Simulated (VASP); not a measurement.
# HfTeSe (P3m1) in VASP: notebook, part 2 of 3

VASP 6.6.1. Earlier steps stand in the parts before.

## 3. Single point, PBEsol (volume scaled by 0.96)

INCAR reads:

```
PREC     = Accurate       # precision mode
ENCUT    = 500            # plane-wave cutoff, eV
EDIFF    = 1E-6           # SCF threshold, eV
ISMEAR   = -1             # smearing method
SIGMA    = 0.05           # smearing width, eV
LREAL    = F              # projectors in reciprocal space
LASPH    = T              # aspherical terms in the spheres
NELM     = 120            # most SCF steps
ALGO     = Normal         # electronic algorithm
ISIF     = 2              # what is computed and relaxed
LWAVE    = F              # write WAVECAR
LCHARG   = F              # write CHGCAR
GGA      = PS             # functional
NBANDS   = 18             # bands
GGA_COMPAT= F
```

KPOINTS reads:

```
Automatic mesh
0
Gamma
  8 8 4
```

POSCAR reads:

```
HfTeSe
1.0
    3.8315198151      0.0000000000      0.0000000000
   -1.9157599076      3.3181934950      0.0000000000
    0.0000000000      0.0000000000      6.6780876284
Hf Te Se
1 1 1
Direct
    0.0000000000      0.0000000000      0.9817656800
    0.6666666667      0.3333333333      0.2507150000
    0.3333333333      0.6666666667      0.7675193100
```

Potentials or basis: VASP PAW PBE potentials, release 64 (Hf_pv, Te, Se).

Started as:

```console
$ cat potpaw_PBE.64/Hf_pv/POTCAR potpaw_PBE.64/Te/POTCAR potpaw_PBE.64/Se/POTCAR > POTCAR
$ mpirun -np 1 vasp_std > vasp.out
```

Run time: 68 s. Hardware: 1 thread of AMD EPYC 7R13, shared host; peak memory 0.2 GiB.

The run converged. Its results:

```yaml
Free_energy: -21.0456 eV
Pressure: 0.8 GPa
Largest_force: 0.552 eV/Å
Band_gap_on_the_k_mesh: zero (band 11 reaches 4.51 eV, above the bottom of band 12 at 4.27 eV)
```

Forces on the atoms (eV/Å):
```
Hf   0.000  0.000 -0.174
Te   0.000  0.000  0.552
Se   0.000  0.000 -0.378
```

Stress tensor (GPa, compression positive):
```
0.08 0.00 0.00
0.00 0.08 0.00
0.00 0.00 2.19
```

Levels at points of the mesh, in eV from the Fermi level:
| k point | band 7 | band 8 | band 9 | band 10 | band 11 | band 12 | band 13 | band 14 | band 15 | band 16 |
| --- | --- | --- | --- | --- | --- | --- | --- | --- | --- | --- |
| (0.00, 0.00, 0.00) | -3.09 | -3.09 | -0.69 | 0.17 | 0.17 | 0.84 | 0.84 | 1.18 | 3.41 | 4.39 |
| (0.50, 0.00, 0.00) | -3.82 | -3.18 | -3.00 | -2.45 | -1.38 | 0.13 | 2.52 | 2.54 | 3.82 | 4.90 |
| (0.00, 0.00, 0.50) | -3.07 | -3.07 | -2.54 | 0.07 | 0.07 | 0.82 | 0.82 | 1.57 | 4.35 | 4.71 |
| (0.50, 0.00, 0.50) | -4.28 | -3.08 | -3.00 | -1.62 | -1.22 | -0.06 | 2.52 | 2.55 | 3.74 | 4.42 |

Caveat: the PAW data sets were made with another functional, which shifts forces and pressure a little; spin-orbit coupling is left out, which moves the levels of the heavy elements; this functional lacks dispersion, which binds the layers, so the pressure and a relaxed spacing across them are unreliable.

## 4. Single point, PBEsol (volume scaled by 0.98)

INCAR reads:

```
PREC = Accurate
ENCUT = 500
EDIFF = 1E-6
ISMEAR = -1
SIGMA = 0.05
LREAL = False
LASPH = True
NELM = 120
ALGO = Normal
ISIF = 2
LWAVE = False
LCHARG = True
GGA = PS
LELF = True
LVHAR = True
NBANDS = 18
GGA_COMPAT = False
```

KPOINTS reads:

```
regular mesh
0
Gamma
  8 8 4
```

POSCAR reads:

```
HfTeSe
1.0
    3.8579449247      0.0000000000      0.0000000000
   -1.9289724624      3.3410783112      0.0000000000
    0.0000000000      0.0000000000      6.7241448606
Hf Te Se
1 1 1
Direct
    0.0000000000      0.0000000000      0.9817656800
    0.6666666667      0.3333333333      0.2507150000
    0.3333333333      0.6666666667      0.7675193100
```

Potentials or basis: VASP PAW PBE potentials, release 64 (Hf_pv, Te, Se).

Started as:

```console
$ cat potpaw_PBE.64/Hf_pv/POTCAR potpaw_PBE.64/Te/POTCAR potpaw_PBE.64/Se/POTCAR > POTCAR
$ mpirun -np 1 vasp_std > vasp.out
```

OUTCAR:

```text
PREC = Accurate
   ENCUT = 500
   EDIFF = 1E-6
   ISMEAR = -1
   LREAL = False
   LASPH = True
   NELM = 120
   ISIF = 2
   GGA = PS

 ion  position               nearest neighbor table
   1  0.000  0.000  0.982-   3 2.65   3 2.65   3 2.65   2 2.87   2 2.87   2 2.87
   2  0.667  0.333  0.251-   1 2.87   1 2.87   1 2.87
   3  0.333  0.667  0.768-   1 2.65   1 2.65   1 2.65

  LATTYP: Found a hexagonal cell.
 ALAT       =     3.8579449247
 C/A-ratio  =     1.7429343839

  Lattice vectors:

 A1 = (   3.8579449247,   0.0000000000,   0.0000000000)
 A2 = (  -1.9289724624,   3.3410783112,   0.0000000000)
 A3 = (   0.0000000000,   0.0000000000,   6.7241448606)

Analysis of symmetry for initial positions (statically):
=====================================================================
 Subroutine PRICEL returns:
 Original cell was already a primitive cell.

 Routine SETGRP: Setting up the symmetry group for a
 hexagonal supercell.

 Subroutine GETGRP returns: Found  6 space group operations
 (whereof  6 operations were pure point group operations)
 out of a pool of 24 trial point group operations.

The static configuration has the point symmetry C_3v.

Analysis of symmetry for dynamics (positions and initial velocities):
=====================================================================
 Subroutine PRICEL returns:
 Original cell was already a primitive cell.

 Routine SETGRP: Setting up the symmetry group for a
 hexagonal supercell.

 Subroutine GETGRP returns: Found  6 space group operations
 (whereof  6 operations were pure point group operations)
 out of a pool of 24 trial point group operations.

The dynamic configuration has the point symmetry C_3v.

 Subroutine INISYM returns: Found  6 space group operations
 (whereof  6 operations are pure point group operations),
 and found     1 'primitive' translations

----------------------------------------------------------------------------------------

                                     Primitive cell

  volume of cell :      86.6722

  direct lattice vectors                    reciprocal lattice vectors
     3.857944925  0.000000000  0.000000000     0.259205359  0.149652284  0.000000000
    -1.928972462  3.341078311  0.000000000     0.000000000  0.299304568  0.000000000
     0.000000000  0.000000000  6.724144861     0.000000000  0.000000000  0.148717795

  length of vectors
     3.857944925  3.857944925  6.724144861     0.299304568  0.299304568  0.148717795

  position of ions in fractional coordinates (direct lattice)
     0.000000000  0.000000000  0.981765680
     0.666666667  0.333333333  0.250715000
     0.333333333  0.666666667  0.767519310

  ion indices of the primitive-cell ions
   primitive index   ion index
                 1           1
                 2           2
                 3           3

----------------------------------------------------------------------------------------

 KPOINTS: regular mesh

Automatic generation of k-mesh.
 Grid dimensions read from file:
 generate k-points for:    8    8    4

 Generating k-lattice:

  Cartesian coordinates                     Fractional coordinates (reciprocal lattice)
     0.032400670  0.018706535  0.000000000     0.125000000  0.000000000  0.000000000
     0.000000000  0.037413071  0.000000000     0.000000000  0.125000000  0.000000000
     0.000000000  0.000000000  0.037179449     0.000000000  0.000000000  0.250000000

  Length of vectors
     0.037413071  0.037413071  0.037179449

  Shift w.r.t. Gamma in fractional coordinates (k-lattice)
     0.000000000  0.000000000  0.000000000

 Subroutine IBZKPT returns following result:
 ===========================================

 Found     35 irreducible k-points:

 Following reciprocal coordinates:
            Coordinates               Weight
  0.000000  0.000000  0.000000      1.000000
  0.125000 -0.000000  0.000000      6.000000
  0.250000 -0.000000  0.000000      6.000000
  0.375000 -0.000000  0.000000      6.000000
  0.500000 -0.000000  0.000000      3.000000
  0.125000  0.125000  0.000000      6.000000
[... 16 lines left out ...]
 -0.125000  0.500000  0.250000     12.000000
  0.250000  0.250000  0.250000     12.000000
 [... further k-points ...]
   k-points           NKPTS =     35   k-points in BZ     NKDIM =     35   number of bands    NBANDS=     18
   number of dos      NEDOS =    301   number of ions     NIONS =      3
   total plane-waves  NPLWV =  39200
   dimension x,y,z NGX =    28 NGY =   28 NGZ =   50
   dimension x,y,z NGXF=    56 NGYF=   56 NGZF=  100
   ions per type =               1   1   1
   NGX,Y,Z   is equivalent  to a cutoff of  12.07, 12.07, 12.36 a.u.
   NGXF,Y,Z  is equivalent  to a cutoff of  24.13, 24.13, 24.72 a.u.
 SYSTEM =  unknown system
   PREC   = accura    normal or accurate (medium, high low for compatibility)
   ISTART =      0    job   : 0-new  1-cont  2-samecut
   ICHARG =      2    charge: 1-file 2-atom 10-const
   ISPIN  =      1    spin polarized calculation?
   LNONCOLLINEAR =      F non collinear calculations
   LSORBIT =      F    spin-orbit coupling
   LASPH  =      T    aspherical Exc in radial PAW
   ENCUT  =  500.0 eV  36.75 Ry    6.06 a.u.   7.03  7.03 12.26*2*pi/ulx,y,z
   NELM   =    120;   NELMIN=  2; NELMDL= -5     # of ELM steps
   EDIFF  = 0.1E-05   stopping-criterion for ELM
   LREAL  =      F    real-space projection
   EDIFFG = 0.1E-04   stopping-criterion for IOM
   NSW    =      0    number of steps for IOM
   IBRION =     -1    ionic relax: 0-MD 1-quasi-New 2-CG
   NFREE  =      0    steps in history (QN), initial steepest desc. (CG)
   ISIF   =      2    stress and relaxation
   ISYM   =      2    0-nonsym 1-usesym 2-fastsym
   POTIM  = 0.5000    time-step for ionic-motion
   TEBEG  =    0.0;   TEEND  =   0.0 temperature during run
   PSTRESS=    0.0 pullay stress
   NELECT =      22.0000    total number of electrons
   NUPDOWN=      -1.0000    fix difference up-down
   EMIN   =  10.00;   EMAX   =-10.00  energy-range for DOS
   EFERMI =   0.00;   METHOD = LEGACY
   ISMEAR =    -1;   SIGMA  =   0.05  broadening in eV -4-tet -1-fermi 0-gaus
   EFERMI_NEDOS =   21; number of points for ismear=-14 and -15
   IALGO  =     38    algorithm
   IMIX   =      4    mixing-type and parameters
     AMIX     =   0.40;   BMIX     =  1.00
     AMIX_MAG =   1.60;   BMIX_MAG =  1.00
  volume/ion in A,a.u.               =      28.89       194.96
  Fermi-wavevector in a.u.,A,eV,Ry     =   1.036547  1.958790 14.618513  1.074430
  Thomas-Fermi vector in A             =   2.170943
   LORBIT       =      0    0 simple, 1 ext, 2 COOP (PROOUT), +10 PAW based schemes
   GGA     = PS    functional components
   LHFCALC =     F    Hartree Fock is set to
   AEXX    =    0.0000 exact exchange contribution
   IVDW    =     0    specifies the selected vdW correction
   LEPSILON=     F    determine dielectric tensor
   LRPA    =     F    only Hartree local field effects (RPA)
 non-spin polarized calculation
  energy-cutoff  :      500.00
  volume of cell :       86.67
 maximum number of plane-waves:      2215
   NGX = 15   NGY = 15   NGZ = 25

 number of electron      22.0000000 magnetization

 Free energy of the ion-electron system (eV)
  ---------------------------------------------------
  ext. energy  EPLUGINS =         0.00000000
  ---------------------------------------------------
  free energy    TOTEN  =       -21.04604195 eV

  energy without entropy =      -21.03945501  energy(sigma->0) =      -21.04274848

 E-fermi :   4.1566     XC(G=0):  -9.4274

 val. band max:        4.1137662891   @ k =   0.5000  -0.0000   0.5000
 cond. band min:       4.1887269654   @ k =   0.0000   0.0000   0.5000
 fundamental gap:      0.0749606762
 Fermi energy:         4.1566432360

 k-point     1 :       0.0000    0.0000    0.0000
  band No.  band energies     occupation
      1     -27.4598      2.00000
      2     -27.4323      2.00000
      3     -27.4323      2.00000
      4      -9.5156      2.00000
      5      -7.2574      2.00000
      6      -1.1591      2.00000
[... 10 lines left out ...]
     17       8.4380      0.00000
     18       9.1147      0.00000
[... 463 lines left out ...]
 k-point    24 :       0.2500    0.2500    0.2500
  band No.  band energies     occupation
      1     -27.5136      2.00000
      2     -27.4746      2.00000
      3     -27.4381      2.00000
      4      -8.7633      2.00000
      5      -6.4789      2.00000
      6      -0.6258      2.00000
[... 10 lines left out ...]
     17       9.6870      0.00000
     18      10.4876      0.00000

 [... further k-points ...]

------------------------ aborting loop because EDIFF is reached ----------------------------------------

  FORCE on cell =-STRESS in cart. coord.  units (eV):
  Direction    XX          YY          ZZ          XY          YZ          ZX
  --------------------------------------------------------------------------------------
  -------------------------------------------------------------------------------------
  Total       -0.7443152     -0.7443152      0.3646539      0.0000000      0.0000000     -0.0000000
  in kB      -13.7590270    -13.7590270      6.7408037      0.0000000      0.0000000     -0.0000000
  external PRESSURE =      -6.9257501 kB  Pullay stress =       0.0000000 kB

 VOLUME and BASIS-vectors are now :
 -----------------------------------------------------------------------------
  energy-cutoff  :      500.00
  volume of cell :       86.67
      direct lattice vectors                 reciprocal lattice vectors
     3.857944925  0.000000000  0.000000000     0.259205359  0.149652284  0.000000000
    -1.928972462  3.341078311  0.000000000     0.000000000  0.299304568  0.000000000
     0.000000000  0.000000000  6.724144861     0.000000000  0.000000000  0.148717795

 POSITION                                       TOTAL-FORCE (eV/Angst)
 -----------------------------------------------------------------------------------
      0.00000      0.00000      6.60153        -0.000000      0.000000     -0.143254
      1.92897      1.11369      1.68584        -0.000000      0.000000      0.295523
     -0.00000      2.22739      5.16091         0.000000      0.000000     -0.152270
 -----------------------------------------------------------------------------------
    total drift:                                0.000000     -0.000000      0.000207

  FREE ENERGIE OF THE ION-ELECTRON SYSTEM (eV)
  ---------------------------------------------------
  free  energy   TOTEN  =       -21.0460419532 eV

  energy  without entropy=      -21.0394550075  energy(sigma->0) =      -21.04274848
```

stdout:

```text
POSCAR found type information on POSCAR HfTeSe
 POSCAR found :  3 types and       3 ions
 scaLAPACK will be used
 -----------------------------------------------------------------------------
|                                                                             |
|                                                                             |
|     You enforced a specific xc type in the INCAR file but a different       |
|     I HOPE YOU KNOW WHAT YOU ARE DOING!                                     |
|                                                                             |
 -----------------------------------------------------------------------------

 LDA part: xc-table for (Slater+PW92), standard interpolation
 POSCAR, INCAR and KPOINTS ok, starting setup
 FFT: planning ... GRIDC
 FFT: planning ... GRID_SOFT
 FFT: planning ... GRID
 WAVECAR not read
 entering main loop
```

Run time: 70 s. Hardware: 1 thread of AMD EPYC 7R13, shared host; peak memory 0.2 GiB.

What came out:

- Free energy: -21.0460 eV
- Pressure: -0.7 GPa
- Largest force: 0.296 eV/Å
- Band gap on the k mesh: zero (band 11 reaches 4.29 eV, above the bottom of band 12 at 4.11 eV)

Forces in eV/Å, atoms in the order of the input:
```
Hf   0.000  0.000 -0.143
Te   0.000  0.000  0.296
Se   0.000  0.000 -0.152
```

Stress tensor (GPa, compression positive):
```
-1.38  0.00  0.00
 0.00 -1.38  0.00
 0.00  0.00  0.67
```

Caveat: the PAW data sets were made with another functional, which shifts forces and pressure a little; spin-orbit coupling is left out, which moves the levels of the heavy elements; this functional lacks dispersion, which binds the layers, so the pressure and a relaxed spacing across them are unreliable.

[end of part 2 of 3]
